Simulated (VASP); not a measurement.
# MgO (Periclase): NMR shieldings, part 3 of 3

What are the shielding tensors of MgO (Periclase)? The cell is of the rock-salt type, one of the forms listed for this formula. The start is a cell from a database of measured crystal structures.

VASP 6.6.1, plane waves and PAW; the level of theory is named at each step.

So far. Step 2 (Ground state): The cell has a gap of 4.69 eV on this mesh and a pressure of +3.4 GPa, which holds the misfit of the given cell and coordinates with this functional, and any error of cutoff, mesh and data sets.

The database entry behind the starting cell differs from later determinations by our own check (about 0.1 % long), so it need not match the best structure at ambient conditions.

## 4. Another functional

This step: chemical shifts by linear response (GIPAW), PBEsol; plane waves and PAW (Mg, O) (VASP 6.6.1).

The functional is changed, to see how much the shieldings depend on it.

Contents of INCAR:

```
SYSTEM = MgO
PREC = Accurate
ENCUT = 560
EDIFF = 1E-09
NELM = 100
ISMEAR = 0
SIGMA = 0.01
LREAL = .FALSE.
ALGO = Normal
GGA = PS
NBANDS = 10
LWAVE = .FALSE.
LCHARG = .FALSE.
KPAR = 4
LCHIMAG = .TRUE.
LEFG = .TRUE.
DQ = 0.001
ICHIBARE = 1
LNMR_SYM_RED = .TRUE.
```

Contents of POSCAR:

```
MgO
1.0
    0.0000000000      2.1085000000      2.1085000000
    2.1085000000      0.0000000000      2.1085000000
    2.1085000000      2.1085000000      0.0000000000
Mg O
1 1
Direct
    0.0000000000      0.0000000000      0.0000000000
    0.5000000000      0.5000000000      0.5000000000
```

Contents of KPOINTS:

```
Automatic mesh
0
Gamma
8 8 8
0 0 0
```

Potentials, in the order of the species: Mg and O (PBE family, release 64).

Run with:

```sh
$ mpirun -np 4 vasp_std
```

What it wrote:

```text
[banner, memory and clock lines left out]
running    4 mpi-ranks, on    1 nodes
 distrk:  each k-point on    1 cores,    4 groups
 distr:  one band on    1 cores,    1 groups

 POSCAR found type information on POSCAR MgO
 POSCAR found :  2 types and       2 ions
|                                                                             |
|               ----> ADVICE to this user running VASP <----                  |
|                                                                             |
|     You enforced a specific xc type in the INCAR file but a different       |
|     [... a line on the potential file left out ...]
|     I HOPE YOU KNOW WHAT YOU ARE DOING!                                     |
|                                                                             |

 LDA part: xc-table for (Slater+PW92), standard interpolation
 POSCAR, INCAR and KPOINTS ok, starting setup
 FFT: planning ... GRIDC
 FFT: planning ... GRID_SOFT
 FFT: planning ... GRID
 WAVECAR not read
 entering main loop
       N       E                     dE             d eps       ncg     rms          rms(c)
DAV:   1     0.122145622019E+02    0.12215E+02   -0.48934E+03   660   0.758E+02
DAV:   2    -0.133995924010E+02   -0.25614E+02   -0.25106E+02   654   0.134E+02
DAV:   3    -0.138966558382E+02   -0.49706E+00   -0.49680E+00   696   0.173E+01
DAV:   4    -0.138977825979E+02   -0.11268E-02   -0.11267E-02   656   0.915E-01
DAV:   5    -0.138977860044E+02   -0.34064E-05   -0.34064E-05   652   0.494E-02    0.666E+00
DAV:   6    -0.125512227354E+02    0.13466E+01   -0.79002E+00   586   0.166E+01    0.221E+00
DAV:   7    -0.125272532010E+02    0.23970E-01   -0.45956E-02   622   0.216E+00    0.129E+00
DAV:   8    -0.125138020400E+02    0.13451E-01   -0.22851E-02   582   0.188E+00    0.197E-01
DAV:   9    -0.125136125969E+02    0.18944E-03   -0.21602E-04   656   0.116E-01    0.134E-01
DAV:  10    -0.125135502757E+02    0.62321E-04   -0.36197E-04   626   0.159E-01    0.605E-03
DAV:  11    -0.125135511890E+02   -0.91329E-06   -0.41292E-06   626   0.155E-02    0.327E-03
DAV:  12    -0.125135517072E+02   -0.51819E-06   -0.98980E-08   628   0.379E-03    0.421E-04
DAV:  13    -0.125135517679E+02   -0.60684E-07   -0.10841E-08   656   0.808E-04    0.522E-05
DAV:  14    -0.125135517567E+02    0.11202E-07   -0.77857E-11   338   0.950E-05    0.243E-05
DAV:  15    -0.125135517576E+02   -0.94496E-09   -0.58625E-11   316   0.483E-05
ion   1
     0.0000000     0.0000000     0.0000000     0.0000000    -0.0000000    -0.0000000
     0.0000337     0.0000000     0.0000000     0.0000000    -0.0000000    -0.0000000
     0.0000464     0.0000000     0.0000000     0.0000000    -0.0000000    -0.0000000
     0.0000638     0.0000000     0.0000000     0.0000000    -0.0000000    -0.0000000
     0.0000879     0.0000000     0.0000000     0.0000000    -0.0000000    -0.0000000

     0.0000000    -0.0000000     0.0000000     0.0000000    -0.0000000     0.0000000
     0.0000337    -0.0000000     0.0000000     0.0000000    -0.0000000     0.0000000
     0.0000464    -0.0000000     0.0000000     0.0000000    -0.0000000     0.0000000
     0.0000638    -0.0000000     0.0000000     0.0000000    -0.0000000     0.0000000
     0.0000879    -0.0000000     0.0000000     0.0000000    -0.0000000     0.0000000

ion   2
     0.0000000    -0.0000000    -0.0000000     0.0000000     0.0000000     0.0000000
     0.0000293    -0.0000000    -0.0000000     0.0000000     0.0000000     0.0000000
     0.0000403    -0.0000000    -0.0000000     0.0000000     0.0000000     0.0000000
     0.0000555    -0.0000000    -0.0000000     0.0000000     0.0000000     0.0000000
     0.0000765    -0.0000000    -0.0000000     0.0000000     0.0000000     0.0000000

     0.0000000    -0.0000000    -0.0000000     0.0000000     0.0000000    -0.0000000
     0.0000293    -0.0000000    -0.0000000     0.0000000     0.0000000    -0.0000000
     0.0000403    -0.0000000    -0.0000000     0.0000000     0.0000000    -0.0000000
     0.0000555    -0.0000000    -0.0000000     0.0000000     0.0000000    -0.0000000
     0.0000765    -0.0000000    -0.0000000     0.0000000     0.0000000    -0.0000000

   1 F= -.12513552E+02 E0= -.12513552E+02  d E =-.186560E-18
DAV:   1    -0.195536923662E+02   -0.19554E+02    0.00000E+00     0   0.000E+00
DAV:   2    -0.195536923662E+02    0.00000E+00    0.00000E+00     0   0.000E+00
BDIR= 1  IDIR= 2  IQ= -1
DAV:   1    -0.391025224381E+02   -0.39103E+02   -0.10372E-02   610   0.557E-01
DAV:   2    -0.391025393476E+02   -0.16910E-04   -0.16910E-04   634   0.105E-01
DAV:   3    -0.391025393744E+02   -0.26739E-07   -0.26760E-07   704   0.438E-03
DAV:   4    -0.391025393745E+02   -0.96612E-10   -0.81320E-10   658   0.203E-04
       N       E                     dE             d eps       ncg     rms
RMM:   1    -0.236806430504E+02   -0.23681E+02   -0.24958E+01  1170   0.281E+01
RMM:   2    -0.241300798207E+02   -0.44944E+00   -0.10469E+00  1280   0.319E+00
RMM:   3    -0.241536987750E+02   -0.23619E-01   -0.13620E-02  1300   0.402E-01
RMM:   4    -0.241542015492E+02   -0.50277E-03   -0.10364E-03  1300   0.736E-02
RMM:   5    -0.241542445777E+02   -0.43028E-04   -0.36183E-05  1300   0.138E-02
RMM:   6    -0.241542461001E+02   -0.15224E-05   -0.31349E-06  1249   0.316E-03
RMM:   7    -0.241542462633E+02   -0.16316E-06   -0.11143E-07  1109   0.646E-04
RMM:   8    -0.241542462682E+02   -0.48784E-08   -0.10155E-08  1018   0.169E-04
RMM:   9    -0.241542462688E+02   -0.61904E-09   -0.35780E-10   970   0.498E-05
BDIR= 1  IDIR= 2  IQ=  0
DAV:   1    -0.391073852760E+02   -0.39107E+02   -0.37000E-12   316   0.129E-05
DAV:   2    -0.391073852761E+02   -0.47095E-10   -0.11233E-12   310   0.288E-06
       N       E                     dE             d eps       ncg     rms
RMM:   1    -0.236963752146E+02   -0.23696E+02   -0.25049E+01  1166   0.281E+01
RMM:   2    -0.241483990622E+02   -0.45202E+00   -0.10481E+00  1267   0.319E+00
RMM:   3    -0.241721627727E+02   -0.23764E-01   -0.13738E-02  1287   0.403E-01
RMM:   4    -0.241726705105E+02   -0.50774E-03   -0.10448E-03  1273   0.734E-02
RMM:   5    -0.241727138774E+02   -0.43367E-04   -0.36523E-05  1271   0.136E-02
RMM:   6    -0.241727154126E+02   -0.15352E-05   -0.31509E-06  1193   0.309E-03
RMM:   7    -0.241727155764E+02   -0.16385E-06   -0.11211E-07  1051   0.628E-04
RMM:   8    -0.241727155813E+02   -0.48903E-08   -0.10137E-08   971   0.164E-04
RMM:   9    -0.241727155819E+02   -0.61695E-09   -0.35711E-10   918   0.480E-05
BDIR= 1  IDIR= 2  IQ=  1
DAV:   1    -0.391123098927E+02   -0.39112E+02   -0.10363E-02   614   0.557E-01
DAV:   2    -0.391123267613E+02   -0.16869E-04   -0.16869E-04   634   0.105E-01
[...]
RMM:   7    -0.289279204181E+02   -0.22598E-06   -0.12308E-07  1126   0.930E-04
RMM:   8    -0.289279204231E+02   -0.50064E-08   -0.12564E-08  1058   0.233E-04
RMM:   9    -0.289279204237E+02   -0.61347E-09   -0.30792E-10   997   0.602E-05
       N       E                     dE             d eps       ncg     rms
RLQ:   1    -0.381071979445E+00   -0.38107E+00   -0.60047E-01   868   0.349E+00
RLQ:   2    -0.402649838463E+00   -0.21578E-01   -0.30837E-02  1140   0.759E-01
RLQ:   3    -0.403292845054E+00   -0.64301E-03   -0.71241E-04  1169   0.819E-02
RLQ:   4    -0.403312956568E+00   -0.20112E-04   -0.25627E-05  1130   0.146E-02
RLQ:   5    -0.403313978363E+00   -0.10218E-05   -0.19669E-06  1056   0.270E-03
RLQ:   6    -0.403314039573E+00   -0.61210E-07   -0.97098E-08   950   0.615E-04
RLQ:   7    -0.403314044652E+00   -0.50795E-08   -0.69526E-09   856   0.139E-04
RLQ:   8    -0.403314044911E+00   -0.25843E-09   -0.43669E-10   757   0.491E-05
BDIR= 3  IDIR= 1  IQ= -1
DAV:   1    -0.391037941795E+02   -0.39104E+02   -0.10219E-02   608   0.559E-01
DAV:   2    -0.391038135431E+02   -0.19364E-04   -0.19364E-04   634   0.107E-01
DAV:   3    -0.391038135659E+02   -0.22765E-07   -0.22790E-07   698   0.421E-03
DAV:   4    -0.391038135659E+02   -0.59387E-10   -0.52252E-10   660   0.178E-04
       N       E                     dE             d eps       ncg     rms
RMM:   1    -0.277214679564E+02   -0.27721E+02   -0.42890E+01  1188   0.304E+01
RMM:   2    -0.285969424998E+02   -0.87547E+00   -0.18540E+00  1302   0.441E+00
RMM:   3    -0.286356349505E+02   -0.38692E-01   -0.21901E-02  1327   0.577E-01
RMM:   4    -0.286363718184E+02   -0.73687E-03   -0.17405E-03  1334   0.113E-01
RMM:   5    -0.286364382559E+02   -0.66438E-04   -0.46280E-05  1346   0.205E-02
RMM:   6    -0.286364400622E+02   -0.18063E-05   -0.45102E-06  1279   0.467E-03
RMM:   7    -0.286364402735E+02   -0.21131E-06   -0.11953E-07  1177   0.905E-04
RMM:   8    -0.286364402785E+02   -0.49784E-08   -0.13214E-08  1118   0.226E-04
RMM:   9    -0.286364402790E+02   -0.49161E-09   -0.27048E-10  1051   0.553E-05
BDIR= 3  IDIR= 1  IQ=  0
DAV:   1    -0.391073852761E+02   -0.39107E+02   -0.36894E-12   316   0.129E-05
DAV:   2    -0.391073852761E+02   -0.13998E-10   -0.12720E-12   310   0.288E-06
       N       E                     dE             d eps       ncg     rms
RMM:   1    -0.277283123332E+02   -0.27728E+02   -0.42903E+01  1187   0.304E+01
RMM:   2    -0.285984051089E+02   -0.87009E+00   -0.18025E+00  1284   0.441E+00
RMM:   3    -0.286420227164E+02   -0.43618E-01   -0.23952E-02  1303   0.592E-01
RMM:   4    -0.286428370214E+02   -0.81430E-03   -0.20383E-03  1302   0.117E-01
RMM:   5    -0.286429150073E+02   -0.77986E-04   -0.49630E-05  1295   0.213E-02
RMM:   6    -0.286429169506E+02   -0.19432E-05   -0.50778E-06  1228   0.484E-03
RMM:   7    -0.286429171889E+02   -0.23839E-06   -0.12459E-07  1117   0.935E-04
RMM:   8    -0.286429171942E+02   -0.52473E-08   -0.14690E-08  1059   0.232E-04
RMM:   9    -0.286429171947E+02   -0.49194E-09   -0.26755E-10   981   0.548E-05
BDIR= 3  IDIR= 1  IQ=  1
DAV:   1    -0.391110674414E+02   -0.39111E+02   -0.10218E-02   614   0.559E-01
DAV:   2    -0.391110868576E+02   -0.19416E-04   -0.19416E-04   634   0.107E-01
DAV:   3    -0.391110868804E+02   -0.22749E-07   -0.22720E-07   700   0.420E-03
DAV:   4    -0.391110868804E+02   -0.66578E-10   -0.56619E-10   660   0.183E-04
       N       E                     dE             d eps       ncg     rms
RMM:   1    -0.277346549615E+02   -0.27735E+02   -0.42915E+01  1190   0.304E+01
RMM:   2    -0.286044798224E+02   -0.86982E+00   -0.18025E+00  1302   0.441E+00
RMM:   3    -0.286479716849E+02   -0.43492E-01   -0.23942E-02  1326   0.592E-01
RMM:   4    -0.286487857807E+02   -0.81410E-03   -0.20378E-03  1334   0.117E-01
RMM:   5    -0.286488637039E+02   -0.77923E-04   -0.49647E-05  1347   0.213E-02
RMM:   6    -0.286488656470E+02   -0.19432E-05   -0.50819E-06  1280   0.485E-03
RMM:   7    -0.286488658856E+02   -0.23863E-06   -0.12467E-07  1179   0.936E-04
RMM:   8    -0.286488658908E+02   -0.51997E-08   -0.14238E-08  1115   0.232E-04
RMM:   9    -0.286488658914E+02   -0.54260E-09   -0.27370E-10  1050   0.560E-05
BDIR= 3  IDIR= 2  IQ= -1
DAV:   1    -0.391025224381E+02   -0.39103E+02   -0.10372E-02   610   0.557E-01
DAV:   2    -0.391025393476E+02   -0.16910E-04   -0.16910E-04   634   0.105E-01
DAV:   3    -0.391025393744E+02   -0.26735E-07   -0.26760E-07   704   0.438E-03
DAV:   4    -0.391025393745E+02   -0.99533E-10   -0.81267E-10   658   0.203E-04
       N       E                     dE             d eps       ncg     rms
RMM:   1    -0.280853007333E+02   -0.28085E+02   -0.43137E+01  1165   0.308E+01
RMM:   2    -0.289197982101E+02   -0.83450E+00   -0.16434E+00  1282   0.432E+00
RMM:   3    -0.289609996536E+02   -0.41201E-01   -0.22834E-02  1301   0.581E-01
RMM:   4    -0.289617867896E+02   -0.78714E-03   -0.19227E-03  1325   0.114E-01
RMM:   5    -0.289618613362E+02   -0.74547E-04   -0.48931E-05  1316   0.210E-02
RMM:   6    -0.289618632705E+02   -0.19343E-05   -0.49437E-06  1246   0.479E-03
RMM:   7    -0.289618635036E+02   -0.23309E-06   -0.12648E-07  1137   0.942E-04
RMM:   8    -0.289618635088E+02   -0.52643E-08   -0.14066E-08  1071   0.236E-04
RMM:   9    -0.289618635094E+02   -0.53369E-09   -0.28288E-10  1001   0.578E-05
BDIR= 3  IDIR= 2  IQ=  0
DAV:   1    -0.391073852760E+02   -0.39107E+02   -0.35756E-12   316   0.129E-05
DAV:   2    -0.391073852760E+02   -0.31783E-10   -0.12820E-12   310   0.288E-06
       N       E                     dE             d eps       ncg     rms
RMM:   1    -0.280577699573E+02   -0.28058E+02   -0.43007E+01  1163   0.308E+01
RMM:   2    -0.288898820928E+02   -0.83211E+00   -0.16410E+00  1265   0.431E+00
RMM:   3    -0.289311426670E+02   -0.41261E-01   -0.22810E-02  1283   0.581E-01
RMM:   4    -0.289319287893E+02   -0.78612E-03   -0.19209E-03  1285   0.114E-01
RMM:   5    -0.289320033373E+02   -0.74548E-04   -0.48880E-05  1274   0.210E-02
RMM:   6    -0.289320052706E+02   -0.19332E-05   -0.49376E-06  1191   0.479E-03
RMM:   7    -0.289320055034E+02   -0.23280E-06   -0.12634E-07  1079   0.941E-04
RMM:   8    -0.289320055087E+02   -0.53103E-08   -0.14519E-08  1015   0.236E-04
RMM:   9    -0.289320055092E+02   -0.48310E-09   -0.27673E-10   948   0.562E-05
BDIR= 3  IDIR= 2  IQ=  1
DAV:   1    -0.391123098927E+02   -0.39112E+02   -0.10363E-02   614   0.557E-01
DAV:   2    -0.391123267613E+02   -0.16869E-04   -0.16869E-04   634   0.105E-01
DAV:   3    -0.391123267881E+02   -0.26840E-07   -0.26850E-07   706   0.439E-03
DAV:   4    -0.391123267882E+02   -0.10158E-09   -0.76509E-10   664   0.193E-04
       N       E                     dE             d eps       ncg     rms
RMM:   1    -0.280299702855E+02   -0.28030E+02   -0.42875E+01  1163   0.308E+01
RMM:   2    -0.288647264687E+02   -0.83476E+00   -0.16893E+00  1283   0.431E+00
RMM:   3    -0.289009785124E+02   -0.36252E-01   -0.20714E-02  1305   0.565E-01
RMM:   4    -0.289016856807E+02   -0.70717E-03   -0.16201E-03  1316   0.109E-01
RMM:   5    -0.289017485780E+02   -0.62897E-04   -0.45445E-05  1325   0.201E-02
RMM:   6    -0.289017503704E+02   -0.17924E-05   -0.43634E-06  1238   0.460E-03
RMM:   7    -0.289017505758E+02   -0.20537E-06   -0.12096E-07  1142   0.907E-04
RMM:   8    -0.289017505808E+02   -0.50285E-08   -0.13023E-08  1067   0.228E-04
RMM:   9    -0.289017505813E+02   -0.48165E-09   -0.27884E-10  1004   0.563E-05
       N       E                     dE             d eps       ncg     rms
RLQ:   1    -0.342123237065E+00   -0.34212E+00   -0.51300E-01   756   0.289E+00
RLQ:   2    -0.361269996263E+00   -0.19147E-01   -0.28803E-02  1059   0.608E-01
RLQ:   3    -0.361813591565E+00   -0.54360E-03   -0.60922E-04  1055   0.624E-02
RLQ:   4    -0.361830094322E+00   -0.16503E-04   -0.25260E-05   994   0.111E-02
RLQ:   5    -0.361831099242E+00   -0.10049E-05   -0.18027E-06   907   0.220E-03
RLQ:   6    -0.361831156340E+00   -0.57098E-07   -0.10804E-07   799   0.537E-04
RLQ:   7    -0.361831161962E+00   -0.56225E-08   -0.71126E-09   722   0.135E-04
RLQ:   8    -0.361831162241E+00   -0.27855E-09   -0.54791E-10   626   0.520E-05
```

Elapsed: 14 s, on 4 MPI ranks of Intel Xeon 6975P-C (Granite Rapids), shared host; peak memory 0.62 GiB; 54 s of CPU time.

OUTCAR, selected parts (step 4):

```text
The static configuration has the point symmetry O_h .

 Found     29 irreducible k-points:

   NELECT =       8.0000    total number of electrons

  Total       -0.1061419     -0.1061419     -0.1061419      0.0000000      0.0000000     -0.0000000
  in kB       -9.0708242     -9.0708242     -9.0708242      0.0000000      0.0000000     -0.0000000
  external PRESSURE =      -9.0708242 kB  Pullay stress =       0.0000000 kB

  ORBITAL MAGNETIC SUSCEPTIBILITY, excluding core contribution
 -------------------------------------------------------------
  Approximate magnetic susceptibility, pGv (10^-6 cm^3/mole)
     1        -12.147488          0.000000          0.000000
     2          0.000000        -12.147488          0.000000
     3          0.000000          0.000000        -12.147488
 -------------------------------------------------------------
  Approximate magnetic susceptibility, vGv (10^-6 cm^3/mole)
     1        -11.961202          0.000000          0.000000
     2          0.000000        -11.961202          0.000000
     3          0.000000          0.000000        -11.961202

  BDIR labels direction of applied magnetic field (i.e. B0)
  For BDIR==1, B0 along x-axis, etc.
  Induced field listed along cartesian directions for each BDIR
 ------------------------------------------------------------------------------------------
                 EXCLUDING G=0 CONTRIBUTION              INCLUDING G=0 CONTRIBUTION
 ------------------------------------------------------------------------------------------
  ion  BDIR            X           Y           Z                X           Y           Z
          (   iso_shield        span        skew ) (   iso_shield        span        skew )
 ------------------------------------------------------------------------------------------
    1     1     539.3593      0.0000      0.0000         551.2964      0.0000      0.0000
          2       0.0000    539.3593     -0.0000           0.0000    551.2964     -0.0000
          3      -0.0000      0.0000    539.3593          -0.0000      0.0000    551.2964
          (     539.3593      0.0000      0.0000 ) (     551.2964      0.0000      0.0000 )

    2     1     180.2153     -0.0000      0.0000         192.1524     -0.0000     -0.0000
          2       0.0000    180.2153     -0.0000           0.0000    192.1524     -0.0000
          3       0.0000      0.0000    180.2153           0.0000      0.0000    192.1524
          (     180.2153      0.0000      0.0000 ) (     192.1524      0.0000      0.0000 )
 ------------------------------------------------------------------------------------------

[... 11 parts as in an earlier step ...]

[... 1 further part left out ...]
```

The PAW data sets were made with PBE, which is usual practice but a small mismatch for other functionals.

Numbers from this step:

```
free energy (TOTEN)            : -12.51 eV
Fermi energy                   : 3.098 eV
pressure                       : -0.9071 GPa
gap on the k-mesh              : 4.601 eV
least direct gap on the k-mesh : 4.601 eV
```

Valence and core; the G = 0 term is that of a spherical sample. NMR shielding, by row:

```tsv
atom	isotropic shielding (ppm)	span (ppm)	skew	isotropic shielding without the G = 0 term (ppm)
Mg1	551.3	0	-	539.4
O2	192.2	0	-	180.2
```

Electric field gradients, by row:

```tsv
atom	Vxx (V/Å²)	Vyy (V/Å²)	Vzz (V/Å²)	asymmetry
Mg1	0	0	0	-
O2	0.002	0.002	-0.004	-
```

Against the first run the largest change is -7.6 ppm, on O2.

## 5. Summary

This step: chemical shifts by linear response (GIPAW), PBE, PBEsol; plane waves and PAW (VASP 6.6.1).

Derived from the runs above.

Isotropic shieldings. Cost is wall time times ranks on a shared host. Shieldings by setting:

```tsv
run	ENCUT (eV)	k mesh	Mg1 a (ppm)	O2 b (ppm)	cost (core minutes)
first run	560	8x8x8	552.6	199.7	0.92
another functional	560	8x8x8	551.3	192.2	0.93
```

## 6. Outcome

```json
{
 "Mg, isotropic shielding": "552.6 ppm",
 "O, isotropic shielding": "199.7 ppm"
}
```

At PBE the isotropic shieldings are Mg 552.6 ppm; O 199.7 ppm. In the first run all tensors are isotropic to 0.5 ppm, as the cubic site symmetry asks. In the undistorted cell the field gradients vanish by symmetry; what its table shows is numerical noise. Against the first shielding run, the one with another functional moves the shieldings by at most 7.6 ppm. Shifts were not obtained, since a shift is the shielding of a reference compound, computed alike, less these values. The G = 0 term is the part set by the sample's shape, taken here for a sphere. No finer mesh was run. The cell is of the rock-salt type, one of the forms listed for this formula. The given cell is kept, although it stands at +3.3 GPa at PBE and ENCUT = 560 eV, which holds the mismatch of the given cell with this functional and any basis-set error.

[Lines on the potential files, build, host, timing and source positions are cut from VASP's logs without a mark.]

[Logs are printed without paths, hosts, clocks, repeated set-up lines and the standing remarks that a program may print on its own settings, such as how far it seeks lower states.]

[Hosts, paths, dates, database ids (printed as entryN), source tags and the programs' standing remarks are cut or masked in the printed files.]
